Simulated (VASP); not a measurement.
# BePd (P4/mmm) in VASP: a series of runs

Runs on BePd. Level: r2SCAN. Tasks: single point.

Everything below comes from runs of VASP 6.6.1. Logs are shortened: lines on timing, memory, paths and dates and some standing lists are left out, and cuts for length are marked.

**1. The cell of the first run**

The structure is tetragonal, space group P4/mmm (No. 123). The conventional cell has a = 2.700 Å, b = 2.700 Å, c = 2.588 Å, α = 90.00°, β = 90.00°, γ = 90.00°. Be (site symmetry 4/mmm) has 8 Pd at 2.31 Å and 6 Be at 2.59 to 2.70 Å within 3.0 Å. Within 3.0 Å of Pd (site symmetry 4/mmm) lie 8 Be at 2.31 Å and 6 Pd at 2.59 to 2.70 Å.

**2. Single point, r2SCAN (strain -0.040 along x and y, -0.080 along z)**

POSCAR

```
BePd
1.0
    2.7004800000      0.0000000000      0.0000000000
    0.0000000000      2.7004800000      0.0000000000
    0.0000000000      0.0000000000      2.5879600000
Be Pd
1 1
Direct
    0.0000000000      0.0000000000      0.0000000000
    0.5000000000      0.5000000000      0.5000000000
```

INCAR.step1

```
SYSTEM = BePd
ALGO = Normal ; EDIFF = 1E-4
ENCUT = 520 ; GGA = PE
ISMEAR = 0 ; LASPH = .TRUE.
LCHARG = .FALSE. ; LREAL = .FALSE.
LWAVE = .TRUE. ; NBANDS = 13
NELM = 80 ; PREC = Accurate
SIGMA = 0.15
```

INCAR.step2

```
SYSTEM = BePd
ALGO = Normal ; EDIFF = 1E-6
ENCUT = 520 ; ISIF = 2
ISMEAR = 0 ; ISTART = 1
LASPH = .TRUE. ; LCHARG = .FALSE.
LMIXTAU = .TRUE. ; LREAL = .FALSE.
LWAVE = .FALSE. ; METAGGA = R2SCAN
NBANDS = 13 ; NELM = 80
PREC = Accurate ; SIGMA = 0.15
```

KPOINTS

```
k-points
0
G
  16 16 16
  0 0 0
```

Potentials or basis: VASP PAW PBE potentials, release 64 (Be, Pd).

Run with:

```sh
$ cat potpaw_PBE.64/Be/POTCAR potpaw_PBE.64/Pd/POTCAR > POTCAR
$ cp INCAR.step1 INCAR
$ mpirun -np 1 vasp_std > vasp.out
$ cp INCAR.step2 INCAR
$ mpirun -np 1 vasp_std > vasp.out
```

OUTCAR:

```text
SYSTEM = BePd
   EDIFF = 1E-6
   ENCUT = 520
   ISIF = 2
   ISMEAR = 0
   ISTART = 1
   LASPH = .TRUE.
   LREAL = .FALSE.
   METAGGA = R2SCAN
   NELM = 80
   PREC = Accurate

 ion  position               nearest neighbor table
   1  0.000  0.000  0.000-   2 2.31   2 2.31   2 2.31   2 2.31   2 2.31   2 2.31   2 2.31   2 2.31

   2  0.500  0.500  0.500-   1 2.31   1 2.31   1 2.31   1 2.31   1 2.31   1 2.31   1 2.31   1 2.31

  LATTYP: Found a simple tetragonal cell.
 ALAT       =     2.7004800000
 C/A-ratio  =     0.9583333333

  Lattice vectors:

 A1 = (   2.7004800000,   0.0000000000,   0.0000000000)
 A2 = (   0.0000000000,   2.7004800000,   0.0000000000)
 A3 = (   0.0000000000,   0.0000000000,   2.5879600000)

Analysis of symmetry for initial positions (statically):
=====================================================================
 Subroutine PRICEL returns:
 Original cell was already a primitive cell.

 Routine SETGRP: Setting up the symmetry group for a
 simple tetragonal supercell.

 Subroutine GETGRP returns: Found 16 space group operations
 (whereof 16 operations were pure point group operations)
 out of a pool of 16 trial point group operations.

The static configuration has the point symmetry D_4h.

Analysis of symmetry for dynamics (positions and initial velocities):
=====================================================================
 Subroutine PRICEL returns:
 Original cell was already a primitive cell.

 Routine SETGRP: Setting up the symmetry group for a
 simple tetragonal supercell.

 Subroutine GETGRP returns: Found 16 space group operations
 (whereof 16 operations were pure point group operations)
 out of a pool of 16 trial point group operations.

The dynamic configuration has the point symmetry D_4h.

 Subroutine INISYM returns: Found 16 space group operations
 (whereof 16 operations are pure point group operations),
 and found     1 'primitive' translations

----------------------------------------------------------------------------------------

                                     Primitive cell

  volume of cell :      18.8729

  direct lattice vectors                    reciprocal lattice vectors
     2.700480000  0.000000000  0.000000000     0.370304538  0.000000000  0.000000000
     0.000000000  2.700480000  0.000000000     0.000000000  0.370304538  0.000000000
     0.000000000  0.000000000  2.587960000     0.000000000  0.000000000  0.386404736

  length of vectors
     2.700480000  2.700480000  2.587960000     0.370304538  0.370304538  0.386404736

  position of ions in fractional coordinates (direct lattice)
     0.000000000  0.000000000  0.000000000
     0.500000000  0.500000000  0.500000000

  ion indices of the primitive-cell ions
   primitive index   ion index
                 1           1
                 2           2

----------------------------------------------------------------------------------------

 KPOINTS: k-points

Automatic generation of k-mesh.
 Grid dimensions read from file:
 generate k-points for:   16   16   16

 Generating k-lattice:

  Cartesian coordinates                     Fractional coordinates (reciprocal lattice)
     0.023144034  0.000000000  0.000000000     0.062500000  0.000000000  0.000000000
     0.000000000  0.023144034  0.000000000     0.000000000  0.062500000  0.000000000
     0.000000000  0.000000000  0.024150296     0.000000000  0.000000000  0.062500000

  Length of vectors
     0.023144034  0.023144034  0.024150296

  Shift w.r.t. Gamma in fractional coordinates (k-lattice)
     0.000000000  0.000000000  0.000000000

 Subroutine IBZKPT returns following result:
 ===========================================

 Found    405 irreducible k-points:

 Following reciprocal coordinates:
            Coordinates               Weight
  0.000000  0.000000  0.000000      1.000000
  0.062500  0.000000  0.000000      4.000000
  0.125000  0.000000  0.000000      4.000000
  0.187500  0.000000  0.000000      4.000000
  0.250000  0.000000  0.000000      4.000000
  0.312500  0.000000  0.000000      4.000000
[... 16 lines left out ...]
  0.437500  0.125000  0.000000      8.000000
  0.500000  0.125000  0.000000      4.000000
 [... further k-points ...]
   k-points           NKPTS =    405   k-points in BZ     NKDIM =    405   number of bands    NBANDS=     13
   number of dos      NEDOS =    301   number of ions     NIONS =      2
   total plane-waves  NPLWV =   8000
   dimension x,y,z NGX =    20 NGY =   20 NGZ =   20
   dimension x,y,z NGXF=    40 NGYF=   40 NGZF=   40
   ions per type =               1   1
   NGX,Y,Z   is equivalent  to a cutoff of  12.31, 12.31, 12.85 a.u.
   NGXF,Y,Z  is equivalent  to a cutoff of  24.62, 24.62, 25.70 a.u.
 SYSTEM =  BePd
   PREC   = accura    normal or accurate (medium, high low for compatibility)
   ISTART =      1    job   : 0-new  1-cont  2-samecut
   ICHARG =      0    charge: 1-file 2-atom 10-const
   ISPIN  =      1    spin polarized calculation?
   LNONCOLLINEAR =      F non collinear calculations
   LSORBIT =      F    spin-orbit coupling
   LASPH  =      T    aspherical Exc in radial PAW
   ENCUT  =  520.0 eV  38.22 Ry    6.18 a.u.   5.02  5.02  4.81*2*pi/ulx,y,z
   NELM   =     80;   NELMIN=  2; NELMDL=  0     # of ELM steps
   EDIFF  = 0.1E-05   stopping-criterion for ELM
   LREAL  =      F    real-space projection
   EDIFFG = 0.1E-04   stopping-criterion for IOM
   NSW    =      0    number of steps for IOM
   IBRION =     -1    ionic relax: 0-MD 1-quasi-New 2-CG
   NFREE  =      0    steps in history (QN), initial steepest desc. (CG)
   ISIF   =      2    stress and relaxation
   ISYM   =      2    0-nonsym 1-usesym 2-fastsym
   POTIM  = 0.5000    time-step for ionic-motion
   TEBEG  =    0.0;   TEEND  =   0.0 temperature during run
   PSTRESS=    0.0 pullay stress
   NELECT =      12.0000    total number of electrons
   NUPDOWN=      -1.0000    fix difference up-down
   EMIN   =  10.00;   EMAX   =-10.00  energy-range for DOS
   EFERMI =   0.00;   METHOD = LEGACY
   ISMEAR =     0;   SIGMA  =   0.15  broadening in eV -4-tet -1-fermi 0-gaus
   EFERMI_NEDOS =   21; number of points for ismear=-14 and -15
   IALGO  =     38    algorithm
   IMIX   =      4    mixing-type and parameters
     AMIX     =   0.40;   BMIX     =  1.00
     AMIX_MAG =   1.60;   BMIX_MAG =  1.00
  volume/ion in A,a.u.               =       9.44        63.68
  Fermi-wavevector in a.u.,A,eV,Ry     =   1.407739  2.660241 26.963054  1.981729
  Thomas-Fermi vector in A             =   2.529967
   LORBIT       =      0    0 simple, 1 ext, 2 COOP (PROOUT), +10 PAW based schemes
   METAGGA = R2SCAN    functional components
   LHFCALC =     F    Hartree Fock is set to
   AEXX    =    0.0000 exact exchange contribution
   IVDW    =     0    specifies the selected vdW correction
   LEPSILON=     F    determine dielectric tensor
   LRPA    =     F    only Hartree local field effects (RPA)
 non-spin polarized calculation
 Gauss-broadening in eV      SIGMA  =   0.15
  energy-cutoff  :      520.00
  volume of cell :       18.87
 maximum number of plane-waves:       524
   NGX = 11   NGY = 11   NGZ =  9

 number of electron      12.0000000 magnetization

 Free energy of the ion-electron system (eV)
  ---------------------------------------------------
  ext. energy  EPLUGINS =         0.00000000
  ---------------------------------------------------
  free energy    TOTEN  =       -28.02176364 eV

  energy without entropy =      -28.01477188  energy(sigma->0) =      -28.01826776

 E-fermi :  12.5236     XC(G=0): -14.4531

 val. band max:       12.5160079916   @ k =   0.3750   0.2500   0.4375
 cond. band min:      12.5327269442   @ k =   0.5000   0.1250   0.2500
 fundamental gap:      0.0167189526
 Fermi energy:        12.5235799967

 k-point     1 :       0.0000    0.0000    0.0000
  band No.  band energies     occupation
      1       0.8855      2.00000
      2       5.1957      2.00000
      3       5.3284      2.00000
      4       9.4849      2.00000
      5       9.7634      2.00000
      6       9.7634      2.00000
      7      18.1096      0.00000
      8      18.1096      0.00000
      9      19.6331      0.00000
     10      28.4013      0.00000
     11      28.7069      0.00000
     12      32.3664      0.00000
     13      34.3487      0.00000

 k-point     2 :       0.0625    0.0000    0.0000
  band No.  band energies     occupation
      1       0.9732      2.00000
      2       5.2218      2.00000
      3       5.3711      2.00000
      4       9.3789      2.00000
      5       9.6763      2.00000
      6       9.7698      2.00000
      7      17.8022      0.00000
      8      18.3000      0.00000
      9      19.7995      0.00000
     10      28.3585      0.00000
     11      28.8832      0.00000
     12      32.3622      0.00000
     13      34.3239      0.00000

 k-point     3 :       0.1250    0.0000    0.0000
  band No.  band energies     occupation
      1       1.2283      2.00000
      2       5.2917      2.00000
      3       5.5004      2.00000
      4       9.0951      2.00000
      5       9.4397      2.00000
      6       9.7882      2.00000
      7      17.0109      0.00000
      8      18.8374      0.00000
      9      20.2743      0.00000
     10      27.8196      0.00000
     11      29.6897      0.00000
     12      32.3671      0.00000
     13      34.3084      0.00000

 k-point     4 :       0.1875    0.0000    0.0000
  band No.  band energies     occupation
      1       1.6261      2.00000
      2       5.3921      2.00000
      3       5.7081      2.00000
      4       8.7110      2.00000
      5       9.1119      2.00000
      6       9.8159      2.00000
      7      15.9812      0.00000
      8      19.6444      0.00000
      9      20.9984      0.00000
     10      27.0540      0.00000
     11      30.5239      0.00000
     12      32.4296      0.00000
     13      34.4273      0.00000

 k-point     5 :       0.2500    0.0000    0.0000
  band No.  band energies     occupation
      1       2.1258      2.00000
      2       5.5105      2.00000
      3       5.9678      2.00000
      4       8.3053      2.00000
      5       8.7577      2.00000
      6       9.8488      2.00000
      7      14.9080      0.00000
      8      20.6407      0.00000
      9      21.9031      0.00000
     10      26.2385      0.00000
     11      30.9312      0.00000
     12      32.5306      0.00000
     13      33.8315      0.00000
[... 257 lines left out ...]
 k-point    22 :       0.3750    0.1250    0.0000
  band No.  band energies     occupation
      1       3.5208      2.00000
      2       5.8111      2.00000
      3       6.2005      2.00000
      4       7.8896      2.00000
      5       8.2470      2.00000
      6       9.6740      2.00000
      7      13.2664      0.00000
      8      21.2983      0.00000
      9      24.0218      0.00000
     10      26.0968      0.00000
     11      28.6480      0.00000
     12      31.5790      0.00000
     13      32.4645      0.00000

 k-point    23 :       0.4375    0.1250    0.0000
  band No.  band energies     occupation
      1       3.9276      2.00000
      2       5.8074      2.00000
      3       6.0913      2.00000
      4       8.0886      2.00000
      5       8.1162      2.00000
      6       9.6996      2.00000
      7      12.6284      0.32285
      8      21.9762      0.00000
      9      24.7078      0.00000
     10      25.9140      0.00000
     11      27.6791      0.00000
     12      31.2638      0.00000
     13      31.4874      0.00000

 k-point    24 :       0.5000    0.1250    0.0000
  band No.  band energies     occupation
      1       4.0927      2.00000
      2       5.7622      2.00000
      3       6.0651      2.00000
      4       8.0342      2.00000
      5       8.2293      2.00000
      6       9.7086      2.00000
      7      12.3891      1.79523
      8      22.2424      0.00000
      9      24.9866      0.00000
     10      25.9353      0.00000
     11      27.2222      0.00000
     12      31.1124      0.00000
     13      31.1459      0.00000

 [... further k-points ...]

------------------------ aborting loop because EDIFF is reached ----------------------------------------

  FORCE on cell =-STRESS in cart. coord.  units (eV):
  Direction    XX          YY          ZZ          XY          YZ          ZX
  --------------------------------------------------------------------------------------
  -------------------------------------------------------------------------------------
  Total        4.9756858      4.9756858      6.5289843      0.0000000      0.0000000      0.0000000
  in kB      422.4001308    422.4001308    554.2640583      0.0000000      0.0000000      0.0000000
  external PRESSURE =     466.3547733 kB  Pullay stress =       0.0000000 kB

 VOLUME and BASIS-vectors are now :
 -----------------------------------------------------------------------------
  energy-cutoff  :      520.00
  volume of cell :       18.87
      direct lattice vectors                 reciprocal lattice vectors
     2.700480000  0.000000000  0.000000000     0.370304538  0.000000000  0.000000000
     0.000000000  2.700480000  0.000000000     0.000000000  0.370304538  0.000000000
     0.000000000  0.000000000  2.587960000     0.000000000  0.000000000  0.386404736

 POSITION                                       TOTAL-FORCE (eV/Angst)
 -----------------------------------------------------------------------------------
      0.00000      0.00000      0.00000         0.000000      0.000000      0.000000
      1.35024      1.35024      1.29398         0.000000      0.000000      0.000000
 -----------------------------------------------------------------------------------
    total drift:                               -0.000000      0.000000     -0.000000

  FREE ENERGIE OF THE ION-ELECTRON SYSTEM (eV)
  ---------------------------------------------------
  free  energy   TOTEN  =       -28.0217636383 eV

  energy  without entropy=      -28.0147718802  energy(sigma->0) =      -28.01826776
```

Run time: 2.3 min. Hardware: 1 thread of Intel Xeon Platinum 8488C (Sapphire Rapids), shared host; peak memory 0.21 GiB.

What came out:

| Quantity | Value |
| --- | --- |
| Free energy | -28.0218 eV |
| Pressure | 46.6 GPa |
| Band gap on the k mesh | zero (bands 6 and 7 overlap by 7.46 eV) |

Caveat: the cell differs from its parent crystal (strain -0.040 along x and y, -0.080 along z); the stress differs along the axes, from 42 to 55 GPa; the PAW data sets were made with another functional, which shifts forces and pressure a little.

(Part 1 of 2 ends here.)

The gap in the log of VASP goes by the Fermi energy; the results here count the filled bands.